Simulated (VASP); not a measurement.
# SnS: what each functional gives, and what it costs, part 5 of 6

How far up the ladder of functionals must one climb to get the gap of SnS right? LASPH is on for some levels and off for others; the table marks which. The start is a cell from a database of measured crystal structures.

VASP 6.6.1, plane waves and PAW; the level of theory is named at each step.

So far, least gap on mesh and path (eV): step 2 (bands, level LDA, k 2×4×3) 0.720; step 5 (bands, level TB-mBJ, k 2×4×3) 1.09; step 6 (bands, level AM05, k 2×4×3) 0.740; step 8 (bands, level HSE06, k 2×4×3) 1.22; step 9 (bands, level B3LYP, k 2×4×3) 1.75.

## 10. Dielectric constant for the exchange share

This step: PBE; plane waves and PAW (Sn_d, S) (VASP 6.6.1).

A dielectric-dependent hybrid needs the dielectric constant, which this PBE response run is meant to supply.

The input, INCAR:

```
SYSTEM = SnS
PREC = Accurate
ENCUT = 400
EDIFF = 1E-08
NELM = 100
ISMEAR = 0
SIGMA = 0.01
LREAL = .FALSE.
ALGO = Normal
GGA = PE
NBANDS = 49
LORBIT = 11
LWAVE = .FALSE.
LCHARG = .FALSE.
KPAR = 8
LEPSILON = .TRUE.
```

The input, POSCAR:

```
SnS
1.0
   11.2000000000      0.0000000000      0.0000000000
    0.0000000000      3.9870000000      0.0000000000
    0.0000000000      0.0000000000      4.3340000000
Sn S
4 4
Direct
    0.1194000000      0.2500000000      0.1198000000
    0.3806000000      0.7500000000      0.6198000000
    0.6194000000      0.2500000000      0.3802000000
    0.8806000000      0.7500000000      0.8802000000
    0.8508000000      0.2500000000      0.4793000000
    0.6492000000      0.7500000000      0.9793000000
    0.3508000000      0.2500000000      0.0207000000
    0.1492000000      0.7500000000      0.5207000000
```

The input, KPOINTS:

```
Automatic mesh
0
Gamma
4 10 10
0 0 0
```

Potentials, in the order of the species: Sn_d and S (PBE family, release 64).

The run is started by

```
$ mpirun -np 8 vasp_std
```

Numbers of over 12 decimals in the logs are rounded to 6 here.

The log of the run:

```text
[banner, memory and clock lines left out]
running    8 mpi-ranks, on    1 nodes
[...]
[... a notice as in an earlier step ...]

 LDA part: xc-table for (Slater+PW92), standard interpolation
 POSCAR, INCAR and KPOINTS ok, starting setup
[...]
entering main loop
       N       E                     dE             d eps       ncg     rms          rms(c)
DAV:   1     0.821715457779E+03    0.82172E+03   -0.32208E+04 11388   0.188E+03
DAV:   2     0.107165693299E+03   -0.71455E+03   -0.69173E+03 10656   0.556E+02
DAV:   3    -0.273293599817E+02   -0.13450E+03   -0.12859E+03 12839   0.197E+02
DAV:   4    -0.363313497859E+02   -0.90020E+01   -0.88744E+01 12478   0.529E+01
[...]
DAV:  17    -0.353943609111E+02    0.22488E-07   -0.30610E-09  7042   0.398E-04    0.179E-04
DAV:  18    -0.353943609008E+02    0.10332E-07   -0.20327E-09  6555   0.259E-04    0.433E-05
DAV:  19    -0.353943609007E+02    0.12187E-09   -0.64929E-10  6422   0.203E-04
   1 F= -.35394361E+02 E0= -.35394361E+02  d E =-.945577E-13
 Linear response reoptimize wavefunctions to high precision
DAV:   1    -0.353943609034E+02   -0.27758E-08   -0.19103E-10  6316   0.986E-05
DAV:   2    -0.353943609034E+02    0.47294E-10   -0.89344E-11  6221   0.676E-05
 Linear response G [H, r] |phi>, progress :
  Direction:   1
       N       E                     dE             d eps       ncg     rms
RMM:   1    -0.124570983978E+03   -0.12457E+03    0.32256E+03 11265   0.376E+02
 LRF_COMMUTATOR internal error: the vector H(1)-e(1) S(1) |phi(0)> is not orthog
 onal to |phi(0)> (-1.068514270627097E-004,-7.320533068622126E-015)
 LRF_COMMUTATOR internal error: the vector H(1)-e(1) S(1) |phi(0)> is not orthog
 onal to |phi(0)> (1.068514279461419E-004,3.617245392106838E-014)
 LRF_COMMUTATOR internal error: the vector H(1)-e(1) S(1) |phi(0)> is not orthog
 onal to |phi(0)> (-1.058921818682668E-004,-2.076117056049043E-014)
 LRF_COMMUTATOR internal error: the vector H(1)-e(1) S(1) |phi(0)> is not orthog
 onal to |phi(0)> (1.058921818912067E-004,-8.229528170033973E-015)
RMM:   2    -0.242746218450E+03   -0.11818E+03   -0.26187E+02 21148   0.526E+01
 LRF_COMMUTATOR internal error: the vector H(1)-e(1) S(1) |phi(0)> is not orthog
 onal to |phi(0)> (-1.068514270658460E-004,-8.902600878712974E-015)
 LRF_COMMUTATOR internal error: the vector H(1)-e(1) S(1) |phi(0)> is not orthog
 onal to |phi(0)> (1.068514279707611E-004,-1.296879270640261E-014)
 LRF_COMMUTATOR internal error: the vector H(1)-e(1) S(1) |phi(0)> is not orthog
 onal to |phi(0)> (-1.058921818766489E-004,-3.654541946840340E-014)
 LRF_COMMUTATOR internal error: the vector H(1)-e(1) S(1) |phi(0)> is not orthog
 onal to |phi(0)> (1.058921818899716E-004,-1.805847138491856E-014)
RMM:   3    -0.245779440259E+03   -0.30332E+01   -0.97629E+00 20073   0.155E+01
[...]
RMM:   2    -0.791734469431E+01   -0.65842E+01   -0.21171E+00 20541   0.303E+00
RMM:   3    -0.797289834381E+01   -0.55554E-01   -0.12007E-01 20490   0.738E-01
RMM:   4    -0.797608251949E+01   -0.31842E-02   -0.14517E-02 20826   0.223E-01
[...]
RMM:  13    -0.797656750070E+01    0.52921E-08    0.35546E-06 16818   0.807E-04
RMM:  14    -0.797656754977E+01   -0.49063E-07   -0.18913E-05 16653   0.795E-04
RMM:  15    -0.797656745639E+01    0.93380E-07    0.22211E-06 16598   0.785E-04
 change of polarisation eV/A/(eV/A) component  1 :    15.953    -0.079    -0.361
 dielectric tensor                  component  1 :    15.916    -0.074    -0.338
 Linear response to external field (no local field effect), progress :
  Direction:   2
       N       E                     dE             d eps       ncg     rms          rms(c)
RMM:   1    -0.225408306810E+01   -0.22541E+01    0.93603E+00 12989   0.122E+01
RMM:   2    -0.878763705202E+01   -0.65336E+01   -0.14250E+00 20239   0.303E+00
RMM:   3    -0.884251163702E+01   -0.54875E-01   -0.91867E-02 20335   0.729E-01
RMM:   4    -0.884532467260E+01   -0.28130E-02   -0.13449E-02 20679   0.219E-01
[...]
RMM:  13    -0.884576941950E+01   -0.38966E-06    0.11021E-06 17014   0.904E-04
RMM:  14    -0.884576920352E+01    0.21598E-06   -0.95315E-06 16639   0.895E-04
RMM:  15    -0.884576939524E+01   -0.19171E-06    0.57850E-06 16661   0.882E-04
 change of polarisation eV/A/(eV/A) component  2 :    -0.079    17.692     5.184
 dielectric tensor                  component  2 :    -0.074    17.542     4.847
 Linear response to external field (no local field effect), progress :
  Direction:   3
       N       E                     dE             d eps       ncg     rms          rms(c)
RMM:   1    -0.132486538497E+01   -0.13249E+01    0.17057E+01 12815   0.126E+01
RMM:   2    -0.763921616275E+01   -0.63144E+01   -0.17533E+00 20351   0.306E+00
RMM:   3    -0.768823221480E+01   -0.49016E-01   -0.93527E-02 20291   0.764E-01
RMM:   4    -0.769088606418E+01   -0.26538E-02   -0.13712E-02 20598   0.243E-01
[...]
RMM:  13    -0.769150070182E+01    0.41051E-07   -0.48527E-06 16862   0.854E-04
RMM:  14    -0.769150080219E+01   -0.10037E-06   -0.51725E-06 16614   0.839E-04
RMM:  15    -0.769150062303E+01    0.17916E-06   -0.54235E-06 16660   0.833E-04
 change of polarisation eV/A/(eV/A) component  3 :    -0.361     5.184    15.383
 dielectric tensor                  component  3 :    -0.338     4.847    15.383
 Linear response to external field, progress :
  Direction:   1
       N       E                     dE             d eps       ncg     rms          rms(c)
RMM:   1    -0.133313031602E+01   -0.13331E+01    0.17587E+01 12858   0.125E+01
RMM:   2    -0.791716732602E+01   -0.65840E+01   -0.21154E+00 20530   0.303E+00    0.449E+00
RMM:   3    -0.766539789274E+01    0.25177E+00   -0.50304E-01 20331   0.225E+00    0.230E+00
RMM:   4    -0.784829980758E+01   -0.18290E+00   -0.40051E-01 20518   0.214E+00    0.704E-01
RMM:   5    -0.794966516072E+01   -0.10137E+00   -0.25169E-02 20443   0.643E-01    0.263E-01
RMM:   6    -0.799270571855E+01   -0.43041E-01   -0.37091E-03 18601   0.229E-01    0.101E-01
RMM:   7    -0.800277586955E+01   -0.10070E-01    0.53222E-04 19047   0.130E-01    0.342E-02
RMM:   8    -0.800316314783E+01   -0.38728E-03   -0.79666E-04 21084   0.475E-02    0.239E-02
RMM:   9    -0.800539577888E+01   -0.22326E-02   -0.18495E-04 21154   0.205E-02    0.800E-03
```

It took 11 min on 8 MPI ranks of AMD EPYC 9R45, shared host.

The run was cut off at its time limit.

More ranks or a longer limit would be the way on.

## 11. Bands with PBE + SOC

This step: PBE, spin-orbit coupling; plane waves and PAW (Sn_d, S) (VASP 6.6.1).

Spin-orbit coupling needs spinors and the noncollinear program, where each band holds one electron.

The input, INCAR:

```
SYSTEM = SnS
PREC = Accurate
ENCUT = 400
EDIFF = 1E-06
NELM = 100
ISMEAR = 0
SIGMA = 0.02
LREAL = .FALSE.
ALGO = Normal
GGA = PE
LNONCOLLINEAR = .TRUE.
MAGMOM = 0 0 0 0 0 0 0 0 0 0 0 0 0 0 0 0 0 0 0 0 0 0 0 0
NBANDS = 98
GGA_COMPAT = .FALSE.
LASPH = .TRUE.
LSORBIT = .TRUE.
LORBIT = 11
LWAVE = .FALSE.
LCHARG = .FALSE.
KPAR = 4
NCORE = 2
```

POSCAR is that of step 10.

The input, KPOINTS:

```
Automatic mesh
0
Gamma
2 5 4
0 0 0
```

The input, KPOINTS_OPT:

```
Line mode
12
Line-mode
Reciprocal
  0.00000000   0.00000000   0.00000000 GAMMA
  0.00000000   0.50000000   0.00000000 X

  0.00000000   0.50000000   0.00000000 X
  0.00000000   0.50000000   0.50000000 S

  0.00000000   0.50000000   0.50000000 S
  0.00000000   0.00000000   0.50000000 Y

  0.00000000   0.00000000   0.50000000 Y
  0.00000000   0.00000000   0.00000000 GAMMA

  0.00000000   0.00000000   0.00000000 GAMMA
  0.50000000   0.00000000   0.00000000 Z

  0.50000000   0.00000000   0.00000000 Z
  0.50000000   0.50000000   0.00000000 U

  0.50000000   0.50000000   0.00000000 U
  0.50000000   0.50000000   0.50000000 R

  0.50000000   0.50000000   0.50000000 R
  0.50000000   0.00000000   0.50000000 T

  0.50000000   0.00000000   0.50000000 T
  0.50000000   0.00000000   0.00000000 Z

  0.00000000   0.00000000   0.50000000 Y
  0.50000000   0.00000000   0.50000000 T

  0.50000000   0.50000000   0.00000000 U
  0.00000000   0.50000000   0.00000000 X

  0.00000000   0.50000000   0.50000000 S
  0.50000000   0.50000000   0.50000000 R
```

The run is started by

```
$ mpirun -np 8 vasp_ncl
```

The log of the run:

```text
[banner, memory and clock lines left out]
running    8 mpi-ranks, on    1 nodes
[...]
LDA part: xc-table for (Slater+PW92), standard interpolation
 POSCAR, INCAR and KPOINTS ok, starting setup
[...]
entering main loop
       N       E                     dE             d eps       ncg     rms          rms(c)
DAV:   1     0.942275040605E+03    0.94228E+03   -0.30208E+04  3800   0.188E+03
DAV:   2     0.157481926838E+03   -0.78479E+03   -0.76004E+03  3536   0.580E+02
DAV:   3    -0.187874878166E+02   -0.17627E+03   -0.16675E+03  4062   0.219E+02
DAV:   4    -0.360948106293E+02   -0.17307E+02   -0.16905E+02  4192   0.688E+01
[...]
DAV:  13    -0.355649365487E+02    0.98836E-06   -0.14400E-05  3812   0.136E-02    0.134E-02
DAV:  14    -0.355649378969E+02   -0.13482E-05   -0.47459E-06  3504   0.127E-02    0.820E-03
DAV:  15    -0.355649380241E+02   -0.12724E-06   -0.67709E-07  2332   0.556E-03
   1 F= -.35564938E+02 E0= -.35564938E+02  d E =-.718392E-15  mag=     0.0000    -0.0000     0.0000
 Start KPOINTS_OPT (optional k-point list driver)
k-point batch [1-18\144]
       N       E                     dE             ncg
DAV:   1     0.746255051176E+04   -0.13393E+05     3760
DAV:   2    -0.673551140363E+04   -0.14198E+05     3528
DAV:   3    -0.984334936547E+04   -0.31078E+04     3952
DAV:   4    -0.101703911221E+05   -0.32704E+03     4208
[...]
DAV:   8    -0.101849984928E+05   -0.51649E-03     5276
DAV:   9    -0.101849985010E+05   -0.82619E-05     3544
DAV:  10    -0.101849985016E+05   -0.57608E-06     2648
[...]
k-point batch [127-144\144]
       N       E                     dE             ncg
DAV:   1     0.722517435616E+04   -0.31537E+05     3794
DAV:   2    -0.703972139021E+04   -0.14265E+05     3552
DAV:   3    -0.101287354266E+05   -0.30890E+04     4058
DAV:   4    -0.104203574833E+05   -0.29162E+03     4176
[...]
DAV:   8    -0.104329608791E+05   -0.52052E-03     5152
DAV:   9    -0.104329608896E+05   -0.10481E-04     3616
DAV:  10    -0.104329608900E+05   -0.44303E-06     2544
```

Wall time 4.4 min (8 MPI ranks); peak memory 4.3 GiB.

OUTCAR, selected parts (step 11):

```text
  Total        2.9657437      2.6941495      2.3745017      0.0000000      0.0000000      0.0000000
  in kB       24.5522352     22.3038124     19.6575732      0.0000000      0.0000000      0.0000000
  external PRESSURE =      22.1712070 kB  Pullay stress =       0.0000000 kB

 POSITION                                       TOTAL-FORCE (eV/Angst)
 -----------------------------------------------------------------------------------
      1.33728      0.99675      0.51921        -0.087343      0.000000     -0.074638
      4.26272      2.99025      2.68621         0.087343      0.000000     -0.074638
      6.93728      0.99675      1.64779        -0.087343      0.000000      0.074638
      9.86272      2.99025      3.81479         0.087343      0.000000      0.074638
      9.52896      0.99675      2.07729         0.085562      0.000000     -0.067574
      7.27104      2.99025      4.24429        -0.085562     -0.000000     -0.067574
      3.92896      0.99675      0.08971         0.085562      0.000000      0.067574
      1.67104      2.99025      2.25671        -0.085562     -0.000000      0.067574
 -----------------------------------------------------------------------------------
    total drift:                                0.000000     -0.000000     -0.000000

  FREE ENERGIE OF THE ION-ELECTRON SYSTEM (eV)
  ---------------------------------------------------
  free  energy   TOTEN  =       -35.5649380241 eV

  energy  without entropy=      -35.5649380241  energy(sigma->0) =      -35.56493802

 magnetization (x)
# of ion       s       p       d       tot
------------------------------------------
    1        0.000   0.000   0.000   0.000
    2        0.000   0.000   0.000   0.000
    3        0.000   0.000   0.000   0.000
    4        0.000   0.000   0.000   0.000
    5        0.000   0.000   0.000   0.000
    6        0.000   0.000   0.000   0.000
    7        0.000   0.000   0.000   0.000
    8        0.000   0.000   0.000   0.000
--------------------------------------------------
tot          0.000   0.000   0.000   0.000

 magnetization (y)
# of ion       s       p       d       tot
------------------------------------------
    1        0.000  -0.000   0.000   0.000
    2       -0.000   0.000  -0.000  -0.000
    3       -0.000   0.000  -0.000  -0.000
    4        0.000  -0.000   0.000   0.000
    5       -0.000  -0.000   0.000  -0.000
    6        0.000   0.000   0.000   0.000
    7        0.000   0.000   0.000   0.000
    8       -0.000  -0.000   0.000  -0.000
--------------------------------------------------
tot          0.000   0.000   0.000   0.000

 magnetization (z)
# of ion       s       p       d       tot
------------------------------------------
    1        0.000   0.000   0.000   0.000
    2        0.000   0.000   0.000   0.000
    3        0.000   0.000   0.000   0.000
    4        0.000   0.000   0.000   0.000
    5        0.000   0.000   0.000   0.000
    6        0.000   0.000   0.000   0.000
    7        0.000   0.000   0.000   0.000
    8        0.000   0.000   0.000   0.000
--------------------------------------------------
tot          0.000   0.000   0.000   0.000

[... 1 part as in an earlier step ...]

[... 2 further parts left out ...]
[key lines of the parts left out:]
E-fermi :   6.2686
```

LASPH is switched on together with spin-orbit coupling, so the change from the scalar run holds both.

Electronic bands along the path, in eV, zero at the valence-band top; v1 is the highest filled band, c1 the lowest empty one:

```csv
point,v4,v3,v2,v1,c1,c2,c3,c4
Γ,-0.82,-0.82,-0.55,-0.55,0.90,0.90,2.90,2.90
0.45 of the way,-0.76,-0.76,-0.36,-0.36,1.22,1.22,1.46,1.46
X,-0.93,-0.93,-0.93,-0.93,1.23,1.23,1.23,1.23
0.45 of the way,-0.90,-0.90,-0.84,-0.84,1.21,1.21,1.35,1.35
S,-1.48,-1.48,-1.48,-1.48,2.75,2.75,2.75,2.75
0.55 of the way,-0.89,-0.89,-0.82,-0.82,1.47,1.47,1.62,1.62
Y,-0.11,-0.11,-0.11,-0.11,1.44,1.44,1.44,1.44
0.45 of the way,-0.60,-0.60,-0.21,-0.21,1.27,1.27,1.51,1.51
Γ,-0.82,-0.82,-0.55,-0.55,0.90,0.90,2.90,2.90
0.55 of the way,-0.74,-0.74,-0.58,-0.58,1.68,1.68,2.69,2.69
Z,-0.64,-0.64,-0.64,-0.64,2.60,2.60,2.60,2.60
0.55 of the way,-0.54,-0.54,-0.53,-0.53,1.60,1.60,1.60,1.60
U,-1.09,-1.09,-1.09,-1.09,1.58,1.58,1.58,1.58
0.45 of the way,-1.54,-1.54,-1.51,-1.51,2.20,2.20,2.29,2.29
R,-1.66,-1.66,-1.66,-1.66,2.57,2.57,2.57,2.57
0.55 of the way,-1.19,-1.19,-1.19,-1.19,2.45,2.45,2.45,2.45
T,-0.06,-0.06,-0.06,-0.06,1.40,1.40,1.40,1.40
0.45 of the way,-0.69,-0.69,-0.69,-0.69,1.90,1.90,1.90,1.90
Z,-0.64,-0.64,-0.64,-0.64,2.60,2.60,2.60,2.60
jump to Y,-0.11,-0.11,-0.11,-0.11,1.44,1.44,1.44,1.44
0.55 of the way,-0.08,-0.08,-0.08,-0.08,1.40,1.40,1.40,1.40
T,-0.06,-0.06,-0.06,-0.06,1.40,1.40,1.40,1.40
jump to U,-1.09,-1.09,-1.09,-1.09,1.58,1.58,1.58,1.58
0.55 of the way,-0.99,-0.99,-0.99,-0.99,1.34,1.34,1.34,1.34
X,-0.93,-0.93,-0.93,-0.93,1.23,1.23,1.23,1.23
jump to S,-1.48,-1.48,-1.48,-1.48,2.75,2.75,2.75,2.75
```

Of the projections kept (Sn, S), the largest for each band there; the rest of the weight can lie on other orbitals:

```csv
point,v4,v3,v2,v1,c1,c2,c3,c4
Γ,S 0.72,S 0.72,S 0.68,S 0.68,Sn 0.91,Sn 0.91,Sn 0.76,Sn 0.76
X,Sn 0.53,Sn 0.53,Sn 0.53,Sn 0.53,Sn 0.73,Sn 0.73,Sn 0.73,Sn 0.73
S,S 0.64,S 0.64,S 0.64,S 0.64,Sn 0.66,Sn 0.66,Sn 0.66,Sn 0.66
Y,Sn 0.58,Sn 0.58,Sn 0.58,Sn 0.58,Sn 0.72,Sn 0.72,Sn 0.72,Sn 0.72
Γ,S 0.72,S 0.72,S 0.68,S 0.68,Sn 0.91,Sn 0.91,Sn 0.76,Sn 0.76
Z,S 0.71,S 0.71,S 0.71,S 0.71,Sn 0.69,Sn 0.69,Sn 0.69,Sn 0.69
```

The gap is 0.75 eV, indirect. Against PBE that is -0.01 eV, on another mesh; this run took 4.0 times the core time. The gap lies -0.34 eV from the measured 1.09 eV.

(Part 5 of 6 ends here.)

[Lines on the potential files, build, host, timing and source positions are cut from VASP's logs without a mark.]

[Logs are printed without paths, hosts, clocks, repeated set-up lines and the standing remarks that a program may print on its own settings, such as how far it seeks lower states.]

[Hosts, paths, dates, database ids (printed as entryN), source tags and the programs' standing remarks are cut or masked in the printed files.]

[A measured line is paired with the nearest computed mode of its activity, which favours agreement.]

[In band tables of VASP the shares of atoms and orbitals are scaled to a sum of 1 inside the atoms' spheres.]
